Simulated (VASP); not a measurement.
# Nb4B7 (a cell with a defect) in VASP: further runs

Nb4B7 (a cell with a defect) is run at these levels: r2SCAN; tasks: single point, relaxation of the atoms.

All numbers are computed with VASP 6.6.1; they aren't measurements. Logs are shortened: lines on timing, memory, paths and dates and some standing lists are left out, and cuts for length are marked.

## 1. The cell of the first run

The cell holds a defect, 11 atoms: a = 6.172 Å, b = 6.172 Å, c = 3.306 Å, α = 90.00°, β = 90.00°, γ = 120.00°.

## 2. Single point, r2SCAN

The input, POSCAR:

```
Nb4B7
1.0
    6.1719995426      0.0000000000      0.0000000000
   -3.0859997713      5.3451083961      0.0000000000
    0.0000000000      0.0000000000      3.3060000000
Nb B
4 7
Direct
    0.0068746666      0.0034373333      0.0000000000
    0.0000000000      0.5000000000      0.0000000000
    0.4965626667      0.0034373333      0.0000000000
    0.4965626667      0.4931253334      0.0000000000
    0.1680456354      0.3319543646      0.5000000000
    0.1680456354      0.8360912708      0.5000000000
    0.3327628887      0.6663814443      0.5000000000
    0.6639087292      0.3319543646      0.5000000000
    0.8336185557      0.1672371113      0.5000000000
    0.6666666667      0.8333333333      0.5000000000
    0.8336185557      0.6663814443      0.5000000000
```

The input, INCAR.step1:

```
SYSTEM = Nb4B7
PREC = Accurate
ENCUT = 460
ISMEAR = 0
SIGMA = 0.1
LREAL = .FALSE.
LASPH = .TRUE.
NELM = 120
NBANDS = 48
GGA = PE
ALGO = Normal
EDIFF = 1E-5
LWAVE = .TRUE.
LCHARG = .FALSE.
GGA_COMPAT = .FALSE.
```

The input, INCAR.step2:

```
SYSTEM = Nb4B7
PREC = Accurate
ENCUT = 460
EDIFF = 1E-6
ISMEAR = 0
SIGMA = 0.1
LREAL = .FALSE.
LASPH = .TRUE.
NELM = 120
ALGO = Normal
ISIF = 2
LWAVE = .FALSE.
LCHARG = .TRUE.
METAGGA = R2SCAN
LMIXTAU = .TRUE.
LELF = .TRUE.
LVHAR = .TRUE.
NBANDS = 48
ISTART = 1
GGA_COMPAT = .FALSE.
```

The input, KPOINTS:

```
Automatic mesh
0
G
  2 2 3
  0 0 0
```

Potentials or basis: VASP PAW PBE potentials, release 64 (Nb_sv, B).

On the command line:

```console
cat potpaw_PBE.64/Nb_sv/POTCAR potpaw_PBE.64/B/POTCAR > POTCAR
cp INCAR.step1 INCAR
mpirun -np 1 vasp_std > vasp.out
cp INCAR.step2 INCAR
mpirun -np 1 vasp_std > vasp.out
```

OUTCAR:

```text
SYSTEM = Nb4B7
   PREC = Accurate
   ENCUT = 460
   EDIFF = 1E-6
   ISMEAR = 0
   LREAL = .FALSE.
   LASPH = .TRUE.
   NELM = 120
   ISIF = 2
   METAGGA = R2SCAN
   ISTART = 1

 ion  position               nearest neighbor table
   1  0.007  0.003  0.000-   6 2.41   6 2.41   5 2.41   5 2.41   9 2.45   9 2.45  11 2.45  11 2.45
                            10 2.46  10 2.46   3 3.02   4 3.02
   2  0.000  0.500  0.000-  11 2.43  11 2.43   7 2.43   7 2.43   9 2.43   9 2.43   5 2.44   8 2.44
                             8 2.44   5 2.44   6 2.44   6 2.44
   3  0.497  0.003  0.000-   6 2.41   6 2.41   8 2.41   8 2.41   9 2.45   9 2.45   7 2.45   7 2.45
                            10 2.46  10 2.46   1 3.02   4 3.02
   4  0.497  0.493  0.000-   5 2.41   8 2.41   5 2.41   8 2.41   7 2.45   7 2.45  11 2.45  11 2.45
                            10 2.46  10 2.46   1 3.02   3 3.02
   5  0.168  0.332  0.500-   9 1.79   7 1.79   4 2.41   4 2.41   1 2.41   1 2.41   2 2.44   2 2.44

   6  0.168  0.836  0.500-  11 1.79   7 1.79   1 2.41   3 2.41   1 2.41   3 2.41   2 2.44   2 2.44

   7  0.333  0.666  0.500-  10 1.78   5 1.79   6 1.79   2 2.43   2 2.43   4 2.45   4 2.45   3 2.45
                             3 2.45
   8  0.664  0.332  0.500-  11 1.79   9 1.79   4 2.41   4 2.41   3 2.41   3 2.41   2 2.44   2 2.44

   9  0.834  0.167  0.500-  10 1.78   5 1.79   8 1.79   2 2.43   2 2.43   1 2.45   1 2.45   3 2.45
                             3 2.45
  10  0.667  0.833  0.500-  11 1.78   7 1.78   9 1.78   1 2.46   1 2.46   4 2.46   4 2.46   3 2.46
                             3 2.46
  11  0.834  0.666  0.500-  10 1.78   6 1.79   8 1.79   2 2.43   2 2.43   4 2.45   4 2.45   1 2.45
                             1 2.45

  LATTYP: Found a hexagonal cell.
 ALAT       =     6.1719995426
 C/A-ratio  =     0.5356448874

  Lattice vectors:

 A1 = (   6.1719995426,   0.0000000000,   0.0000000000)
 A2 = (  -3.0859997713,   5.3451083961,   0.0000000000)
 A3 = (   0.0000000000,   0.0000000000,   3.3060000000)

Analysis of symmetry for initial positions (statically):
=====================================================================
 Subroutine PRICEL returns:
 Original cell was already a primitive cell.

 Routine SETGRP: Setting up the symmetry group for a
 hexagonal supercell.

 Subroutine GETGRP returns: Found 12 space group operations
 (whereof  4 operations were pure point group operations)
 out of a pool of 24 trial point group operations.

The static configuration has the point symmetry C_2v.
 The point group associated with its full space group is D_3h.

Analysis of symmetry for dynamics (positions and initial velocities):
=====================================================================
 Subroutine PRICEL returns:
 Original cell was already a primitive cell.

 Routine SETGRP: Setting up the symmetry group for a
 hexagonal supercell.

 Subroutine GETGRP returns: Found 12 space group operations
 (whereof  4 operations were pure point group operations)
 out of a pool of 24 trial point group operations.

The dynamic configuration has the point symmetry C_2v.
 The point group associated with its full space group is D_3h.

 Subroutine INISYM returns: Found 12 space group operations
 (whereof  4 operations are pure point group operations),
 and found     1 'primitive' translations

----------------------------------------------------------------------------------------

                                     Primitive cell

  volume of cell :     109.0650

  direct lattice vectors                    reciprocal lattice vectors
     6.171999543  0.000000000  0.000000000     0.162022047  0.093543472  0.000000000
    -3.085999771  5.345108396  0.000000000     0.000000000  0.187086945  0.000000000
     0.000000000  0.000000000  3.306000000     0.000000000  0.000000000  0.302480339

  length of vectors
     6.171999543  6.171999543  3.306000000     0.187086945  0.187086945  0.302480339

  position of ions in fractional coordinates (direct lattice)
     0.006874667  0.003437333  0.000000000
     0.000000000  0.500000000  0.000000000
     0.496562667  0.003437333  0.000000000
     0.496562667  0.493125333  0.000000000
     0.168045635  0.331954365  0.500000000
     0.168045635  0.836091271  0.500000000
     0.332762889  0.666381444  0.500000000
     0.663908729  0.331954365  0.500000000
     0.833618556  0.167237111  0.500000000
     0.666666667  0.833333333  0.500000000
     0.833618556  0.666381444  0.500000000

  ion indices of the primitive-cell ions
   primitive index   ion index
                 1           1
                 2           2
                 3           3
                 4           4
                 5           5
                 6           6
                 7           7
                 8           8
                 9           9
                10          10
                11          11

----------------------------------------------------------------------------------------

 KPOINTS: Automatic mesh

Automatic generation of k-mesh.
 Grid dimensions read from file:
 generate k-points for:    2    2    3

 Generating k-lattice:

  Cartesian coordinates                     Fractional coordinates (reciprocal lattice)
     0.081011024  0.046771736  0.000000000     0.500000000  0.000000000  0.000000000
     0.000000000  0.093543472  0.000000000     0.000000000  0.500000000  0.000000000
     0.000000000  0.000000000  0.100826780     0.000000000  0.000000000  0.333333333

  Length of vectors
     0.093543472  0.093543472  0.100826780

  Shift w.r.t. Gamma in fractional coordinates (k-lattice)
     0.000000000  0.000000000  0.000000000

 Subroutine IBZKPT returns following result:
 ===========================================

 Found      4 irreducible k-points:

 Following reciprocal coordinates:
            Coordinates               Weight
  0.000000  0.000000  0.000000      1.000000
  0.500000  0.000000  0.000000      3.000000
  0.000000  0.000000  0.333333      2.000000
  0.500000  0.000000  0.333333      6.000000
   k-points           NKPTS =      4   k-points in BZ     NKDIM =      4   number of bands    NBANDS=     48
   number of dos      NEDOS =    301   number of ions     NIONS =     11
   total plane-waves  NPLWV =  55296
   dimension x,y,z NGX =    48 NGY =   48 NGZ =   24
   dimension x,y,z NGXF=    96 NGYF=   96 NGZF=   48
   ions per type =               4   7
   NGX,Y,Z   is equivalent  to a cutoff of  12.93, 12.93, 12.07 a.u.
   NGXF,Y,Z  is equivalent  to a cutoff of  25.86, 25.86, 24.14 a.u.
 SYSTEM =  Nb4B7
   PREC   = accura    normal or accurate (medium, high low for compatibility)
   ISTART =      1    job   : 0-new  1-cont  2-samecut
   ICHARG =      0    charge: 1-file 2-atom 10-const
   ISPIN  =      1    spin polarized calculation?
   LNONCOLLINEAR =      F non collinear calculations
   LSORBIT =      F    spin-orbit coupling
   LASPH  =      T    aspherical Exc in radial PAW
   ENCUT  =  460.0 eV  33.81 Ry    5.81 a.u.  10.79 10.79  5.78*2*pi/ulx,y,z
   NELM   =    120;   NELMIN=  2; NELMDL=  0     # of ELM steps
   EDIFF  = 0.1E-05   stopping-criterion for ELM
   LREAL  =      F    real-space projection
   EDIFFG = 0.1E-04   stopping-criterion for IOM
   NSW    =      0    number of steps for IOM
   IBRION =     -1    ionic relax: 0-MD 1-quasi-New 2-CG
   NFREE  =      0    steps in history (QN), initial steepest desc. (CG)
   ISIF   =      2    stress and relaxation
   ISYM   =      2    0-nonsym 1-usesym 2-fastsym
   POTIM  = 0.5000    time-step for ionic-motion
   TEBEG  =    0.0;   TEEND  =   0.0 temperature during run
   PSTRESS=    0.0 pullay stress
   NELECT =      73.0000    total number of electrons
   NUPDOWN=      -1.0000    fix difference up-down
   EMIN   =  10.00;   EMAX   =-10.00  energy-range for DOS
   EFERMI =   0.00;   METHOD = LEGACY
   ISMEAR =     0;   SIGMA  =   0.10  broadening in eV -4-tet -1-fermi 0-gaus
   EFERMI_NEDOS =   21; number of points for ismear=-14 and -15
   IALGO  =     38    algorithm
   IMIX   =      4    mixing-type and parameters
     AMIX     =   0.40;   BMIX     =  1.00
     AMIX_MAG =   1.60;   BMIX_MAG =  1.00
  volume/ion in A,a.u.               =       9.91        66.91
  Fermi-wavevector in a.u.,A,eV,Ry     =   1.432036  2.706156 27.901849  2.050728
  Thomas-Fermi vector in A             =   2.551708
   LORBIT       =      0    0 simple, 1 ext, 2 COOP (PROOUT), +10 PAW based schemes
   METAGGA = R2SCAN    functional components
   LHFCALC =     F    Hartree Fock is set to
   AEXX    =    0.0000 exact exchange contribution
   IVDW    =     0    specifies the selected vdW correction
   LEPSILON=     F    determine dielectric tensor
   LRPA    =     F    only Hartree local field effects (RPA)
 non-spin polarized calculation
 Gauss-broadening in eV      SIGMA  =   0.10
  energy-cutoff  :      460.00
  volume of cell :      109.06
 maximum number of plane-waves:      2471
 NGX is ok and might be reduce to    48
   NGX = 21   NGY = 21   NGZ = 11

 number of electron      72.9999999 magnetization

 Free energy of the ion-electron system (eV)
  ---------------------------------------------------
  ext. energy  EPLUGINS =         0.00000000
  ---------------------------------------------------
  free energy    TOTEN  =      -158.69533806 eV

  energy without entropy =     -158.67372196  energy(sigma->0) =     -158.68453001

 E-fermi :  11.3778     XC(G=0): -13.9296

 val. band max:       11.3731087090   @ k =   0.0000   0.0000   0.3333
 cond. band min:      12.1194272488   @ k =   0.0000   0.0000   0.3333
 fundamental gap:      0.7463185398
 Fermi energy:        11.3778384896

 k-point     1 :       0.0000    0.0000    0.0000
  band No.  band energies     occupation
      1     -45.9234      2.00000
      2     -45.5286      2.00000
      3     -45.4574      2.00000
      4     -45.4574      2.00000
      5     -21.6142      2.00000
      6     -21.6142      2.00000
[... 40 lines left out ...]
     47      15.5330      0.00000
     48      15.5800      0.00000
[... 151 lines left out ...]
     47      15.6886      0.00000
     48      15.8382      0.00000

------------------------ aborting loop because EDIFF is reached ----------------------------------------

  FORCE on cell =-STRESS in cart. coord.  units (eV):
  Direction    XX          YY          ZZ          XY          YZ          ZX
  --------------------------------------------------------------------------------------
  -------------------------------------------------------------------------------------
  Total        1.7576303      1.7576303     -5.5645821      0.0000000      0.0000000     -0.0000000
  in kB       25.8198000     25.8198000    -81.7443770      0.0000000      0.0000000     -0.0000000
  external PRESSURE =     -10.0349257 kB  Pullay stress =       0.0000000 kB

 VOLUME and BASIS-vectors are now :
 -----------------------------------------------------------------------------
  energy-cutoff  :      460.00
  volume of cell :      109.06
      direct lattice vectors                 reciprocal lattice vectors
     6.171999543  0.000000000  0.000000000     0.162022047  0.093543472  0.000000000
    -3.085999771  5.345108396  0.000000000     0.000000000  0.187086945  0.000000000
     0.000000000  0.000000000  3.306000000     0.000000000  0.000000000  0.302480339

 POSITION                                       TOTAL-FORCE (eV/Angst)
 -----------------------------------------------------------------------------------
      0.03182      0.01837      0.00000        -0.003624     -0.002093     -0.000000
     -1.54300      2.67255      0.00000        -0.000000     -0.000000     -0.000000
      3.05418      0.01837      0.00000         0.003624     -0.002093      0.000000
      1.54300      2.63581      0.00000        -0.000000      0.004185     -0.000000
      0.01277      1.77433      1.65300         0.002716     -0.001568      0.000000
     -1.54300      4.46900      1.65300         0.000000      0.003136     -0.000000
     -0.00264      3.56188      1.65300         0.002016      0.001164     -0.000000
      3.07323      1.77433      1.65300        -0.002716     -0.001568     -0.000000
      4.62900      0.89390      1.65300         0.000000     -0.002328     -0.000000
      1.54300      4.45426      1.65300        -0.000000     -0.000000     -0.000000
      3.08864      3.56188      1.65300        -0.002016      0.001164     -0.000000
 -----------------------------------------------------------------------------------
    total drift:                                0.000000     -0.000000      0.000000

  FREE ENERGIE OF THE ION-ELECTRON SYSTEM (eV)
  ---------------------------------------------------
  free  energy   TOTEN  =      -158.6953380650 eV

  energy  without entropy=     -158.6737219583  energy(sigma->0) =     -158.68453001
```

Wall time 4.1 min (1 thread of Intel Xeon Platinum 8259CL at 2.50GHz (Skylake/Cascade Lake), shared host); peak memory 0.24 GiB.

Results:

| Item | Value |
| --- | --- |
| Free energy | -158.6953 eV |
| Pressure | -1.0 GPa |
| Largest force | 0.004 eV/Å |
| Band gap on the k mesh | zero (an odd number of electrons rules out a gap without spin polarisation) |

Forces in eV/Å, atoms in the order of the input:
```
Nb  -0.004 -0.002  0.000
Nb   0.000  0.000  0.000
Nb   0.004 -0.002  0.000
Nb   0.000  0.004  0.000
B    0.003 -0.002  0.000
B    0.000  0.003  0.000
B    0.002  0.001  0.000
B   -0.003 -0.002  0.000
B    0.000 -0.002  0.000
B    0.000  0.000  0.000
B   -0.002  0.001  0.000
```

Stress tensor (GPa, compression positive):
```
 2.58  0.00  0.00
 0.00  2.58  0.00
 0.00  0.00 -8.17
```

Levels at points of the mesh, in eV from the Fermi level:
| k point | band 33 | band 34 | band 35 | band 36 | band 37 | band 38 | band 39 | band 40 |
| --- | --- | --- | --- | --- | --- | --- | --- | --- |
| (0.00, 0.00, 0.00) | -3.14 | -1.54 | -0.90 | -0.90 | 1.15 | 1.23 | 1.23 | 2.20 |
| (0.50, 0.00, 0.00) | -2.57 | -1.44 | -1.31 | -0.47 | -0.21 | -0.13 | 0.81 | 0.83 |

Caveat: the k points lie up to 0.63 Å⁻¹ apart, too coarse for converged energies and pressures of a metal; the PAW data sets were made with another functional, which shifts forces and pressure a little; an odd number of electrons without spin polarisation forces a metal; a magnetic or distorted state may lie lower.

(Continued in part 2 of 2.)

The gap in the log of VASP goes by the Fermi energy; the results here count the filled bands.